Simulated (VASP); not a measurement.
# Gap, carriers and strain in RuSe2, part 7 of 7

The runs below take RuSe2 at its given cell and follow the band edges through several levels. The start is a cell from a database of measured crystal structures.

VASP 6.6.1, plane waves and PAW; the level of theory is named at each step.

Still holding for the runs below: This run has no spin polarisation, although Ru can carry a moment.

So far. Step 11 (Bands of the strained cell, strain hydrostatic 0.5 %): The run ends at a pressure of -3.60 GPa, with forces up to 9.4e-4 eV/Å. Step 13 (Bands of the strained cell, strain along x -0.5 %): The run ends at a pressure of -0.57 GPa, with forces up to 4.7e-4 eV/Å.

## Step 14: Strained cell, atoms relaxed, strain along x 0.5 %

Level of this step: PBEsol, no spin polarisation; plane waves and PAW (Ru_pv, Se) (VASP).

INCAR

```
SYSTEM = RuSe2
PREC = Accurate
ENCUT = 400
EDIFF = 1E-06
NELM = 100
ISMEAR = 0
SIGMA = 0.02
LREAL = .FALSE.
ALGO = Normal
GGA = PS
NBANDS = 64
LORBIT = 11
LWAVE = .FALSE.
LCHARG = .FALSE.
KPAR = 8
IBRION = 2
NSW = 30
ISIF = 2
EDIFFG = -0.003
```

POSCAR

```
RuSe2
1.0
    5.9632680000      0.0000000000      0.0000000000
    0.0000000000      5.9336000000      0.0000000000
    0.0000000000      0.0000000000      5.9336000000
Ru Se
4 8
Direct
    0.0000000000      0.0000000000      0.0000000000
    0.5000000000      0.0000000000      0.5000000000
    0.5000000000      0.5000000000      0.0000000000
    0.0000000000      0.5000000000      0.5000000000
    0.3786884965      0.3786884965      0.3786884965
    0.1213115035      0.6213115035      0.8786884965
    0.8786884965      0.1213115035      0.6213115035
    0.6213115035      0.8786884965      0.1213115035
    0.6213115035      0.6213115035      0.6213115035
    0.8786884965      0.3786884965      0.1213115035
    0.1213115035      0.8786884965      0.3786884965
    0.3786884965      0.1213115035      0.8786884965
```

KPOINTS

```
Automatic mesh
0
Gamma
6 6 6
0 0 0
```

Potentials, in the order of the species: Ru_pv and Se (PBE family, release 64).

Started as:

```
> mpirun -np 8 vasp_std
```

The program printed:

```text
[... set-up lines as in an earlier step ...]
 entering main loop
       N       E                     dE             d eps       ncg     rms          rms(c)
DAV:   1     0.805432223472E+03    0.80543E+03   -0.48090E+04  9568   0.126E+03
DAV:   2    -0.196319090740E+02   -0.82506E+03   -0.79682E+03  9344   0.353E+02
DAV:   3    -0.774173449647E+02   -0.57785E+02   -0.56215E+02  9808   0.833E+01
DAV:   4    -0.789413298851E+02   -0.15240E+01   -0.15145E+01  9200   0.133E+01
[...]
DAV:  11    -0.772757770314E+02    0.40247E-04   -0.51028E-04  8792   0.122E-01    0.359E-02
DAV:  12    -0.772757751434E+02    0.18881E-05   -0.52798E-05  8824   0.358E-02    0.121E-02
DAV:  13    -0.772757742092E+02    0.93421E-06   -0.80261E-06  8744   0.118E-02
   1 F= -.77275774E+02 E0= -.77275774E+02  d E =-.772758E+02
[...]
N       E                     dE             d eps       ncg     rms          rms(c)
DAV:   1    -0.772759410137E+02   -0.16587E-03   -0.12162E-02  8448   0.316E-01    0.500E-02
DAV:   2    -0.772759982558E+02   -0.57242E-04   -0.68889E-04  9392   0.720E-02    0.199E-02
DAV:   3    -0.772759977729E+02    0.48283E-06   -0.50624E-06  8336   0.812E-03
   2 F= -.77275998E+02 E0= -.77275998E+02  d E =-.223564E-03
 trial-energy change:   -0.000224  1 .order   -0.000223   -0.000321   -0.000125
 step:   1.6376(harm=  1.6376)  dis= 0.00181  next Energy=   -77.276037 (dE=-0.263E-03)
[...]
N       E                     dE             d eps       ncg     rms          rms(c)
DAV:   1    -0.772760174610E+02   -0.19205E-04   -0.48623E-03  8472   0.199E-01    0.317E-02
DAV:   2    -0.772760394380E+02   -0.21977E-04   -0.26706E-04  8896   0.450E-02    0.142E-02
DAV:   3    -0.772760392724E+02    0.16563E-06   -0.19934E-06  6304   0.577E-03
   3 F= -.77276039E+02 E0= -.77276039E+02  d E =-.265063E-03
[...]
reached required accuracy - stopping structural energy minimisation
```

It took 2.1 min on 8 MPI ranks of Intel Xeon Platinum 8488C (Sapphire Rapids), shared host; peak memory 4.5 GiB; 16 min of CPU time.

Parts of OUTCAR (step 14):

```text
  Total       -3.9732646     -2.1996804     -2.1957679      0.0000000     -0.0000000      0.0000000
  in kB      -30.3205593    -16.7860811    -16.7562240      0.0000000     -0.0000000      0.0000000
  external PRESSURE =     -21.2876215 kB  Pullay stress =       0.0000000 kB

 POSITION                                       TOTAL-FORCE (eV/Angst)
 -----------------------------------------------------------------------------------
      0.00000      0.00000      0.00000         0.000000      0.000000      0.000000
      2.98163      0.00000      2.96680         0.000000      0.000000      0.000000
      2.98163      2.96680      0.00000         0.000000      0.000000      0.000000
      0.00000      2.96680      2.96680         0.000000      0.000000      0.000000
      2.25641      2.24817      2.24771        -0.000543     -0.000092     -0.000081
      0.72522      3.68543      5.21451         0.000543      0.000092     -0.000081
      5.23804      0.71863      3.68589        -0.000543      0.000092      0.000081
      3.70686      5.21497      0.71909         0.000543     -0.000092      0.000081
      3.70686      3.68543      3.68589         0.000543      0.000092      0.000081
      5.23804      2.24817      0.71909        -0.000543     -0.000092      0.000081
      0.72522      5.21497      2.24771         0.000543     -0.000092     -0.000081
      2.25641      0.71863      5.21451        -0.000543      0.000092     -0.000081
 -----------------------------------------------------------------------------------
    total drift:                               -0.000000      0.000000     -0.000000

  FREE ENERGIE OF THE ION-ELECTRON SYSTEM (eV)
  ---------------------------------------------------
  free  energy   TOTEN  =       -77.2760392724 eV

  energy  without entropy=      -77.2760392724  energy(sigma->0) =      -77.27603927

[... 2 parts as in an earlier step ...]

[... 2 further parts left out ...]
[key lines of the parts left out:]
E-fermi :   7.1933
```

Hardly anything moved in the relaxation; the energy changed by under 0.2 meV an atom.

## Step 15: Bands of the strained cell, strain along x 0.5 %

INCAR: that of step 14 with these lines changed.

```diff
@@ -10,3 +10,3 @@
 GGA = PS
-NBANDS = 64
+NBANDS = 80
 LORBIT = 11
@@ -15,5 +15,2 @@
 KPAR = 8
-IBRION = 2
-NSW = 30
 ISIF = 2
-EDIFFG = -0.003
```

POSCAR

```
RuSe2
1.0
    5.9632680000      0.0000000000      0.0000000000
    0.0000000000      5.9336000000      0.0000000000
    0.0000000000      0.0000000000      5.9336000000
Ru Se
4 8
Direct
    0.0000000000      0.0000000000      0.0000000000
    0.5000000000      0.0000000000      0.5000000000
    0.5000000000      0.5000000000      0.0000000000
    0.0000000000      0.5000000000      0.5000000000
    0.3783849306      0.3788872296      0.3788102683
    0.1216150694      0.6211127704      0.8788102683
    0.8783849306      0.1211127704      0.6211897317
    0.6216150694      0.8788872296      0.1211897317
    0.6216150694      0.6211127704      0.6211897317
    0.8783849306      0.3788872296      0.1211897317
    0.1216150694      0.8788872296      0.3788102683
    0.3783849306      0.1211127704      0.8788102683
```

KPOINTS is that of step 14.

KPOINTS_OPT

```
Line mode
16
Line-mode
Reciprocal
  0.00000000   0.00000000   0.00000000 GAMMA
  0.00000000   0.00000000   0.50000000 X

  0.00000000   0.00000000   0.50000000 X
  0.00000000   0.50000000   0.50000000 M

  0.00000000   0.50000000   0.50000000 M
  0.00000000   0.00000000   0.00000000 GAMMA

  0.00000000   0.00000000   0.00000000 GAMMA
  0.50000000   0.00000000   0.00000000 Z

  0.50000000   0.00000000   0.00000000 Z
  0.50000000   0.00000000   0.50000000 R

  0.50000000   0.00000000   0.50000000 R
  0.50000000   0.50000000   0.50000000 A

  0.50000000   0.50000000   0.50000000 A
  0.50000000   0.00000000   0.00000000 Z

  0.00000000   0.00000000   0.50000000 X
  0.50000000   0.00000000   0.50000000 R

  0.00000000   0.50000000   0.50000000 M
  0.50000000   0.50000000   0.50000000 A
```

Started as:

```
> mpirun -np 8 vasp_std
```

The program printed:

```text
[... set-up lines as in an earlier step ...]
 entering main loop
       N       E                     dE             d eps       ncg     rms          rms(c)
DAV:   1     0.799895966308E+03    0.79990E+03   -0.46435E+04 11424   0.101E+03
DAV:   2    -0.291071731678E+02   -0.82900E+03   -0.78693E+03 11632   0.304E+02
DAV:   3    -0.781876790023E+02   -0.49081E+02   -0.48094E+02 12048   0.703E+01
DAV:   4    -0.789505728214E+02   -0.76289E+00   -0.76160E+00 11848   0.845E+00
[...]
DAV:  12    -0.772760411135E+02   -0.28623E-06   -0.43398E-05 12040   0.290E-02    0.127E-02
DAV:  13    -0.772760395005E+02    0.16130E-05   -0.10317E-05 12320   0.136E-02    0.609E-03
DAV:  14    -0.772760392251E+02    0.27541E-06   -0.69292E-07  6608   0.339E-03
   1 F= -.77276039E+02 E0= -.77276039E+02  d E =-.475157E-11
 Start KPOINTS_OPT (optional k-point list driver)
k-point batch [1-64\144]
       N       E                     dE             ncg
DAV:   1     0.139108788559E+05   -0.55493E+05    11448
DAV:   2    -0.389703705964E+05   -0.52881E+05    11632
DAV:   3    -0.419901948531E+05   -0.30198E+04    12080
DAV:   4    -0.420387213078E+05   -0.48526E+02    11992
DAV:   5    -0.420401277251E+05   -0.14064E+01    14656
DAV:   6    -0.420401556171E+05   -0.27892E-01    12784
DAV:   7    -0.420401560048E+05   -0.38771E-03    15136
DAV:   8    -0.420401560077E+05   -0.29135E-05     8864
DAV:   9    -0.420401560081E+05   -0.39890E-06     7752
[...]
k-point batch [129-144\144]
       N       E                     dE             ncg
DAV:   1     0.966654704315E+05   -0.31804E+05     2888
DAV:   2     0.834074190388E+05   -0.13258E+05     2936
DAV:   3     0.825998300813E+05   -0.80759E+03     3024
DAV:   4     0.825866515043E+05   -0.13179E+02     3064
DAV:   5     0.825862772647E+05   -0.37424E+00     3696
DAV:   6     0.825862746336E+05   -0.26311E-02     3144
DAV:   7     0.825862745865E+05   -0.47165E-04     3728
DAV:   8     0.825862745862E+05   -0.28190E-06     2304
```

It took 3.2 min on 8 MPI ranks; peak memory 7.7 GiB.

OUTCAR, selected parts (step 15):

```text
  Total       -3.9586643     -2.1917651     -2.1889985      0.0000000      0.0000000      0.0000000
  in kB      -30.2091427    -16.7256779    -16.7045652      0.0000000      0.0000000      0.0000000
  external PRESSURE =     -21.2131286 kB  Pullay stress =       0.0000000 kB

 POSITION                                       TOTAL-FORCE (eV/Angst)
 -----------------------------------------------------------------------------------
      0.00000      0.00000      0.00000         0.000000      0.000000      0.000000
      2.98163      0.00000      2.96680         0.000000      0.000000      0.000000
      2.98163      2.96680      0.00000         0.000000      0.000000      0.000000
      0.00000      2.96680      2.96680         0.000000      0.000000      0.000000
      2.25641      2.24817      2.24771        -0.000511     -0.000012     -0.000010
      0.72522      3.68543      5.21451         0.000511      0.000012     -0.000010
      5.23804      0.71863      3.68589        -0.000511      0.000012      0.000010
      3.70686      5.21497      0.71909         0.000511     -0.000012      0.000010
      3.70686      3.68543      3.68589         0.000511      0.000012      0.000010
      5.23804      2.24817      0.71909        -0.000511     -0.000012      0.000010
      0.72522      5.21497      2.24771         0.000511     -0.000012     -0.000010
      2.25641      0.71863      5.21451        -0.000511      0.000012     -0.000010
 -----------------------------------------------------------------------------------
    total drift:                                0.000000      0.000000     -0.000000

  FREE ENERGIE OF THE ION-ELECTRON SYSTEM (eV)
  ---------------------------------------------------
  free  energy   TOTEN  =       -77.2760392251 eV

  energy  without entropy=      -77.2760392251  energy(sigma->0) =      -77.27603923

[... 2 parts as in an earlier step ...]

[... 1 further part left out ...]
[key lines of the parts left out:]
E-fermi :   7.2070
```

The run ends at a pressure of -2.12 GPa, with forces up to 5.1e-4 eV/Å.

## Step 16: Deformation of the gap

This step: gap under strain, PBEsol; plane waves and PAW (VASP 6.6.1).

The slopes are differences of the gaps above.

This step runs nothing: it gathers the runs above.

Linear strain along the axis, or along all three; slopes differ where strain splits an edge or moves it to another point. Gap under strain:

```tsv
strain	gap at -0.5 % (eV)	gap unstrained (eV)	gap at +0.5 % (eV)	slope under compression (eV per unit strain)	slope under tension (eV per unit strain)
hydrostatic	0.1439	0.1572	0.1691	2.66	2.38
along x	0.1485	0.1572	0.1572	1.74	0
```

## Step 17: What came out

```yaml
gap_pbesol: 0.157 eV
gap_with_spin_orbit_coupling: 0.159 eV
electron_masses_over_edge_bands_and_x_y_z_with_spin_orbit_coupling: 0.28 to 0.28 electron masses
hole_masses_over_edge_bands_and_x_y_z_with_spin_orbit_coupling: 0.86 to 2.0 electron masses
```

What this shows: In this Pa-3 structure, which need not be the stable phase, the PBEsol gap is 0.16 eV and indirect; the smallest direct gap is 0.54 eV. Spin-orbit coupling changes the gap by +0.00 eV. The two step lengths give masses within 2 % of each other, so the edges are near parabolic along x, y and z; other directions were not tested. Stretching all axes by 0.5 % moves the gap by +12 meV. Where a small direct gap sets a mass, a semilocal functional that makes the gap too small makes the mass too light; phonons, excitons and temperature are left out.

[Lines on the potential files, build, host, timing and source positions are cut from VASP's logs without a mark.]

[Logs are printed without paths, hosts, clocks, repeated set-up lines and the standing remarks that a program may print on its own settings, such as how far it seeks lower states.]

[Hosts, paths, dates, database ids (printed as entryN), source tags and the programs' standing remarks are cut or masked in the printed files.]

[In band tables of VASP the shares of atoms and orbitals are scaled to a sum of 1 inside the atoms' spheres.]
